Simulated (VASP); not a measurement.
# K3Na (Pm-3m) in VASP: a series of runs

Runs on K3Na. Level: r2SCAN. Tasks: single point.

Everything below comes from runs of VASP 6.6.1. Logs are shortened: lines on timing, memory, paths and dates and some standing lists are left out, and cuts for length are marked.

**1. The crystal as given**

Symmetry: Pm-3m, No. 221, cubic system. The conventional cell has a = 6.369 Å, b = 6.369 Å, c = 6.369 Å, α = 90.00°, β = 90.00°, γ = 90.00°.

The cell comes from a database or a generator and needn't be the stable form of this composition.

**2. Single point, r2SCAN**

File POSCAR:

```
K3Na
1.0
    6.3693230000      0.0000000000      0.0000000000
    0.0000000000      6.3693230000      0.0000000000
    0.0000000000      0.0000000000      6.3693230000
K Na
3 1
Direct
    0.0000000000      0.5000000000      0.5000000000
    0.5000000000      0.0000000000      0.5000000000
    0.5000000000      0.5000000000      0.0000000000
    0.0000000000      0.0000000000      0.0000000000
```

File INCAR.step1:

```
PREC = Accurate
ENCUT = 520
ISMEAR = -1
SIGMA = 0.15
LREAL = F
LASPH = T
NELM = 100
NBANDS = 25
GGA = PE
ALGO = Normal
EDIFF = 1E-4
LWAVE = T
LCHARG = F
```

File INCAR.step2:

```
PREC = Accurate
ENCUT = 520
EDIFF = 1E-6
ISMEAR = -1
SIGMA = 0.15
LREAL = F
LASPH = T
NELM = 100
ALGO = Normal
ISIF = 2
LWAVE = F
LCHARG = F
METAGGA = R2SCAN
LMIXTAU = T
NBANDS = 25
ISTART = 1
```

File KPOINTS:

```
regular mesh
0
Gamma
  4 4 4
```

Potentials or basis: VASP PAW PBE potentials, release 64 (K_sv, Na_pv).

On the command line:

```sh
$ cat potpaw_PBE.64/K_sv/POTCAR potpaw_PBE.64/Na_pv/POTCAR > POTCAR
$ cp INCAR.step1 INCAR
$ mpirun -np 1 vasp_std > vasp.out
$ cp INCAR.step2 INCAR
$ mpirun -np 1 vasp_std > vasp.out
```

OUTCAR:

```text
PREC = Accurate
   ENCUT = 520
   EDIFF = 1E-6
   ISMEAR = -1
   LREAL = F
   LASPH = T
   NELM = 100
   ISIF = 2
   METAGGA = R2SCAN
   ISTART = 1

 ion  position               nearest neighbor table
   1  0.000  0.500  0.500-
   2  0.500  0.000  0.500-
   3  0.500  0.500  0.000-
   4  0.000  0.000  0.000-

  LATTYP: Found a simple cubic cell.
 ALAT       =     6.3693230000

  Lattice vectors:

 A1 = (   6.3693230000,   0.0000000000,   0.0000000000)
 A2 = (   0.0000000000,   6.3693230000,   0.0000000000)
 A3 = (   0.0000000000,   0.0000000000,   6.3693230000)

Analysis of symmetry for initial positions (statically):
=====================================================================
 Subroutine PRICEL returns:
 Original cell was already a primitive cell.

 Routine SETGRP: Setting up the symmetry group for a
 simple cubic supercell.

 Subroutine GETGRP returns: Found 48 space group operations
 (whereof 48 operations were pure point group operations)
 out of a pool of 48 trial point group operations.

The static configuration has the point symmetry O_h .

Analysis of symmetry for dynamics (positions and initial velocities):
=====================================================================
 Subroutine PRICEL returns:
 Original cell was already a primitive cell.

 Routine SETGRP: Setting up the symmetry group for a
 simple cubic supercell.

 Subroutine GETGRP returns: Found 48 space group operations
 (whereof 48 operations were pure point group operations)
 out of a pool of 48 trial point group operations.

The dynamic configuration has the point symmetry O_h .

 Subroutine INISYM returns: Found 48 space group operations
 (whereof 48 operations are pure point group operations),
 and found     1 'primitive' translations

----------------------------------------------------------------------------------------

                                     Primitive cell

  volume of cell :     258.3925

  direct lattice vectors                    reciprocal lattice vectors
     6.369323000  0.000000000  0.000000000     0.157002557  0.000000000  0.000000000
     0.000000000  6.369323000  0.000000000     0.000000000  0.157002557  0.000000000
     0.000000000  0.000000000  6.369323000     0.000000000  0.000000000  0.157002557

  length of vectors
     6.369323000  6.369323000  6.369323000     0.157002557  0.157002557  0.157002557

  position of ions in fractional coordinates (direct lattice)
     0.000000000  0.500000000  0.500000000
     0.500000000  0.000000000  0.500000000
     0.500000000  0.500000000  0.000000000
     0.000000000  0.000000000  0.000000000

  ion indices of the primitive-cell ions
   primitive index   ion index
                 1           1
                 2           2
                 3           3
                 4           4

----------------------------------------------------------------------------------------

 KPOINTS: regular mesh

Automatic generation of k-mesh.
 Grid dimensions read from file:
 generate k-points for:    4    4    4

 Generating k-lattice:

  Cartesian coordinates                     Fractional coordinates (reciprocal lattice)
     0.039250639  0.000000000  0.000000000     0.250000000  0.000000000  0.000000000
     0.000000000  0.039250639  0.000000000     0.000000000  0.250000000  0.000000000
     0.000000000  0.000000000  0.039250639     0.000000000  0.000000000  0.250000000

  Length of vectors
     0.039250639  0.039250639  0.039250639

  Shift w.r.t. Gamma in fractional coordinates (k-lattice)
     0.000000000  0.000000000  0.000000000

 Subroutine IBZKPT returns following result:
 ===========================================

 Found     10 irreducible k-points:

 Following reciprocal coordinates:
            Coordinates               Weight
  0.000000  0.000000  0.000000      1.000000
  0.250000  0.000000  0.000000      6.000000
  0.500000  0.000000  0.000000      3.000000
  0.250000  0.250000  0.000000     12.000000
  0.500000  0.250000  0.000000     12.000000
  0.500000  0.500000  0.000000      3.000000
  0.250000  0.250000  0.250000      8.000000
  0.500000  0.250000  0.250000     12.000000
  0.500000  0.500000  0.250000      6.000000
  0.500000  0.500000  0.500000      1.000000
   k-points           NKPTS =     10   k-points in BZ     NKDIM =     10   number of bands    NBANDS=     25
   number of dos      NEDOS =    301   number of ions     NIONS =      4
   total plane-waves  NPLWV = 110592
   dimension x,y,z NGX =    48 NGY =   48 NGZ =   48
   dimension x,y,z NGXF=    96 NGYF=   96 NGZF=   96
   ions per type =               3   1
   NGX,Y,Z   is equivalent  to a cutoff of  12.53, 12.53, 12.53 a.u.
   NGXF,Y,Z  is equivalent  to a cutoff of  25.06, 25.06, 25.06 a.u.
 SYSTEM =  unknown system
   PREC   = accura    normal or accurate (medium, high low for compatibility)
   ISTART =      1    job   : 0-new  1-cont  2-samecut
   ICHARG =      0    charge: 1-file 2-atom 10-const
   ISPIN  =      1    spin polarized calculation?
   LNONCOLLINEAR =      F non collinear calculations
   LSORBIT =      F    spin-orbit coupling
   LASPH  =      T    aspherical Exc in radial PAW
   ENCUT  =  520.0 eV  38.22 Ry    6.18 a.u.  11.84 11.84 11.84*2*pi/ulx,y,z
   NELM   =    100;   NELMIN=  2; NELMDL=  0     # of ELM steps
   EDIFF  = 0.1E-05   stopping-criterion for ELM
   LREAL  =      F    real-space projection
   EDIFFG = 0.1E-04   stopping-criterion for IOM
   NSW    =      0    number of steps for IOM
   IBRION =     -1    ionic relax: 0-MD 1-quasi-New 2-CG
   NFREE  =      0    steps in history (QN), initial steepest desc. (CG)
   ISIF   =      2    stress and relaxation
   ISYM   =      2    0-nonsym 1-usesym 2-fastsym
   POTIM  = 0.5000    time-step for ionic-motion
   TEBEG  =    0.0;   TEEND  =   0.0 temperature during run
   PSTRESS=    0.0 pullay stress
   NELECT =      34.0000    total number of electrons
   NUPDOWN=      -1.0000    fix difference up-down
   EMIN   =  10.00;   EMAX   =-10.00  energy-range for DOS
   EFERMI =   0.00;   METHOD = LEGACY
   ISMEAR =    -1;   SIGMA  =   0.15  broadening in eV -4-tet -1-fermi 0-gaus
   EFERMI_NEDOS =   21; number of points for ismear=-14 and -15
   IALGO  =     38    algorithm
   IMIX   =      4    mixing-type and parameters
     AMIX     =   0.40;   BMIX     =  1.00
     AMIX_MAG =   1.60;   BMIX_MAG =  1.00
  volume/ion in A,a.u.               =      64.60       435.93
  Fermi-wavevector in a.u.,A,eV,Ry     =   0.832673  1.573524  9.433524  0.693344
  Thomas-Fermi vector in A             =   1.945768
   LORBIT       =      0    0 simple, 1 ext, 2 COOP (PROOUT), +10 PAW based schemes
   METAGGA = R2SCAN    functional components
   LHFCALC =     F    Hartree Fock is set to
   AEXX    =    0.0000 exact exchange contribution
   IVDW    =     0    specifies the selected vdW correction
   LEPSILON=     F    determine dielectric tensor
   LRPA    =     F    only Hartree local field effects (RPA)
 non-spin polarized calculation
  energy-cutoff  :      520.00
  volume of cell :      258.39
 maximum number of plane-waves:      6984
 NGX is ok and might be reduce to    48
   NGX = 23   NGY = 23   NGZ = 23

 number of electron      33.9999983 magnetization

 Free energy of the ion-electron system (eV)
  ---------------------------------------------------
  ext. energy  EPLUGINS =         0.00000000
  ---------------------------------------------------
  free energy    TOTEN  =       -21.57800613 eV

  energy without entropy =      -21.35206917  energy(sigma->0) =      -21.46503765

 E-fermi :  -0.0342     XC(G=0):  -6.0581

 val. band max:       -0.0677956553   @ k =   0.2500   0.2500   0.0000
 cond. band min:      -0.0213203951   @ k =   0.5000   0.5000   0.2500
 fundamental gap:      0.0464752602
 Fermi energy:        -0.0341736248

 k-point     1 :       0.0000    0.0000    0.0000
  band No.  band energies     occupation
      1     -33.6380      2.00000
      2     -33.6310      2.00000
      3     -33.6310      2.00000
      4     -26.3501      2.00000
      5     -26.3501      2.00000
      6     -26.3501      2.00000
[... 17 lines left out ...]
     24       2.9216      0.00000
     25       2.9216      0.00000

 k-point     2 :       0.2500    0.0000    0.0000
  band No.  band energies     occupation
      1     -33.6371      2.00000
      2     -33.6319      2.00000
      3     -33.6310      2.00000
      4     -26.3501      2.00000
      5     -26.3501      2.00000
      6     -26.3501      2.00000
[... 17 lines left out ...]
     24       2.9632      0.00000
     25       3.1070      0.00000

 k-point     3 :       0.5000    0.0000    0.0000
  band No.  band energies     occupation
      1     -33.6357      2.00000
      2     -33.6333      2.00000
      3     -33.6310      2.00000
      4     -26.3501      2.00000
      5     -26.3501      2.00000
      6     -26.3501      2.00000
[... 17 lines left out ...]
     24       3.2571      0.00000
     25       3.4340      0.00000

 k-point     4 :       0.2500    0.2500    0.0000
  band No.  band energies     occupation
      1     -33.6363      2.00000
      2     -33.6322      2.00000
      3     -33.6315      2.00000
      4     -26.3501      2.00000
      5     -26.3501      2.00000
      6     -26.3501      2.00000
[... 17 lines left out ...]
     24       2.9436      0.00000
     25       3.0060      0.00000

 k-point     5 :       0.5000    0.2500    0.0000
  band No.  band energies     occupation
      1     -33.6350      2.00000
      2     -33.6333      2.00000
      3     -33.6317      2.00000
      4     -26.3501      2.00000
      5     -26.3501      2.00000
      6     -26.3501      2.00000
[... 17 lines left out ...]
     24       3.2145      0.00000
     25       3.4681      0.00000

 k-point     6 :       0.5000    0.5000    0.0000
  band No.  band energies     occupation
      1     -33.6333      2.00000
      2     -33.6333      2.00000
      3     -33.6333      2.00000
      4     -26.3501      2.00000
      5     -26.3501      2.00000
      6     -26.3501      2.00000
[... 17 lines left out ...]
     24       3.0710      0.00000
     25       3.0710      0.00000

 k-point     7 :       0.2500    0.2500    0.2500
  band No.  band energies     occupation
      1     -33.6356      2.00000
      2     -33.6322      2.00000
      3     -33.6322      2.00000
      4     -26.3501      2.00000
      5     -26.3501      2.00000
      6     -26.3501      2.00000
[... 17 lines left out ...]
     24       3.3689      0.00000
     25       3.3689      0.00000

 k-point     8 :       0.5000    0.2500    0.2500
  band No.  band energies     occupation
      1     -33.6345      2.00000
      2     -33.6333      2.00000
      3     -33.6321      2.00000
      4     -26.3501      2.00000
      5     -26.3501      2.00000
      6     -26.3501      2.00000
[... 17 lines left out ...]
     24       3.5564      0.00000
     25       3.5857      0.00000

 k-point     9 :       0.5000    0.5000    0.2500
  band No.  band energies     occupation
      1     -33.6333      2.00000
      2     -33.6333      2.00000
      3     -33.6333      2.00000
      4     -26.3501      2.00000
      5     -26.3501      2.00000
      6     -26.3501      2.00000
[... 17 lines left out ...]
     24       4.1602      0.00000
     25       4.1602      0.00000

 k-point    10 :       0.5000    0.5000    0.5000
  band No.  band energies     occupation
      1     -33.6333      2.00000
      2     -33.6333      2.00000
      3     -33.6333      2.00000
      4     -26.3501      2.00000
      5     -26.3501      2.00000
      6     -26.3501      2.00000
[... 17 lines left out ...]
     24       4.6306      0.00000
     25       4.6306      0.00000

------------------------ aborting loop because EDIFF is reached ----------------------------------------

  FORCE on cell =-STRESS in cart. coord.  units (eV):
  Direction    XX          YY          ZZ          XY          YZ          ZX
  --------------------------------------------------------------------------------------
  -------------------------------------------------------------------------------------
  Total        0.1137340      0.1137340      0.1137340     -0.0000000      0.0000000     -0.0000000
  in kB        0.7052140      0.7052140      0.7052140     -0.0000000      0.0000000     -0.0000000
  external PRESSURE =       0.7052140 kB  Pullay stress =       0.0000000 kB

 VOLUME and BASIS-vectors are now :
 -----------------------------------------------------------------------------
  energy-cutoff  :      520.00
  volume of cell :      258.39
      direct lattice vectors                 reciprocal lattice vectors
     6.369323000  0.000000000  0.000000000     0.157002557  0.000000000  0.000000000
     0.000000000  6.369323000  0.000000000     0.000000000  0.157002557  0.000000000
     0.000000000  0.000000000  6.369323000     0.000000000  0.000000000  0.157002557

 POSITION                                       TOTAL-FORCE (eV/Angst)
 -----------------------------------------------------------------------------------
      0.00000      3.18466      3.18466         0.000000      0.000000      0.000000
      3.18466      0.00000      3.18466         0.000000      0.000000      0.000000
      3.18466      3.18466      0.00000         0.000000      0.000000      0.000000
      0.00000      0.00000      0.00000         0.000000      0.000000      0.000000
 -----------------------------------------------------------------------------------
    total drift:                                0.000000     -0.000000     -0.000000

  FREE ENERGIE OF THE ION-ELECTRON SYSTEM (eV)
  ---------------------------------------------------
  free  energy   TOTEN  =       -21.5780061349 eV

  energy  without entropy=      -21.3520691690  energy(sigma->0) =      -21.46503765
```

Run time: 2.7 min. Hardware: 1 thread of Intel Xeon 6975P-C (Granite Rapids), shared host; peak memory 0.39 GiB.

Results:

| Item | Value |
| --- | --- |
| Free energy | -21.5780 eV |
| Pressure | 0.1 GPa |
| Band gap on the k mesh | none (metal or under the smearing width) |

Levels at points of the mesh, in eV from the Fermi level:
| k point | band 13 | band 14 | band 15 | band 16 | band 17 | band 18 | band 19 | band 20 | band 21 | band 22 |
| --- | --- | --- | --- | --- | --- | --- | --- | --- | --- | --- |
| (0.00, 0.00, 0.00) | -16.28 | -16.28 | -16.28 | -2.48 | 0.71 | 1.47 | 1.47 | 1.52 | 1.52 | 1.52 |
| (0.50, 0.00, 0.00) | -16.30 | -16.28 | -16.28 | -1.49 | -1.32 | 1.43 | 1.78 | 1.78 | 2.06 | 2.33 |
| (0.50, 0.50, 0.00) | -16.30 | -16.29 | -16.27 | -0.68 | -0.35 | -0.35 | -0.22 | 2.13 | 2.56 | 2.99 |
| (0.50, 0.50, 0.50) | -16.27 | -16.27 | -16.27 | -0.12 | 0.50 | 0.50 | 0.50 | 0.61 | 0.78 | 0.78 |

Caveat: the PAW data sets were made with another functional, which shifts forces and pressure a little.

**3. Single point, r2SCAN**

POSCAR is that of step 2.

File INCAR.step1:

```
SYSTEM = K3Na
PREC = Accurate
ENCUT = 520
ISMEAR = -1
SIGMA = 0.15
LREAL = .False.
LASPH = .True.
NELM = 100
NBANDS = 25
GGA = PE
ALGO = Normal
EDIFF = 1E-4
LWAVE = .True.
LCHARG = .False.
```

File INCAR.step2:

```
SYSTEM = K3Na
PREC = Accurate
ENCUT = 520
EDIFF = 1E-6
ISMEAR = -1
SIGMA = 0.15
LREAL = .False.
LASPH = .True.
NELM = 100
ALGO = Normal
ISIF = 2
LWAVE = .False.
LCHARG = .False.
METAGGA = R2SCAN
LMIXTAU = .True.
NBANDS = 25
ISTART = 1
```

File KPOINTS:

```
regular mesh
0
Gamma
  4 4 4
  0 0 0
```

Potentials or basis: VASP PAW PBE potentials, release 64 (K_sv, Na_pv).

On the command line:

```sh
$ cat potpaw_PBE.64/K_sv/POTCAR potpaw_PBE.64/Na_pv/POTCAR > POTCAR
$ cp INCAR.step1 INCAR
$ mpirun -np 1 vasp_std > vasp.out
$ cp INCAR.step2 INCAR
$ mpirun -np 1 vasp_std > vasp.out
```

It took 3.1 min on 1 thread of Intel Xeon 6975P-C (Granite Rapids), shared host; peak memory 0.38 GiB.

Results (log left out):

```yaml
Free_energy: -21.5780 eV
Pressure: 0.1 GPa
Band_gap_on_the_k_mesh: none (metal or under the smearing width)
```

Levels at points of the mesh, in eV from the Fermi level:
```
           k point  band 14  band 15  band 16  band 17  band 18  band 19  band 20  band 21
(0.00, 0.00, 0.00)   -16.28   -16.28    -2.48     0.71     1.47     1.47     1.52     1.52
(0.50, 0.00, 0.00)   -16.28   -16.28    -1.49    -1.32     1.43     1.78     1.78     2.06
(0.50, 0.50, 0.00)   -16.29   -16.27    -0.68    -0.35    -0.35    -0.22     2.13     2.56
(0.50, 0.50, 0.50)   -16.27   -16.27    -0.12     0.50     0.50     0.50     0.61     0.78
```

Caveat: the PAW data sets were made with another functional, which shifts forces and pressure a little.
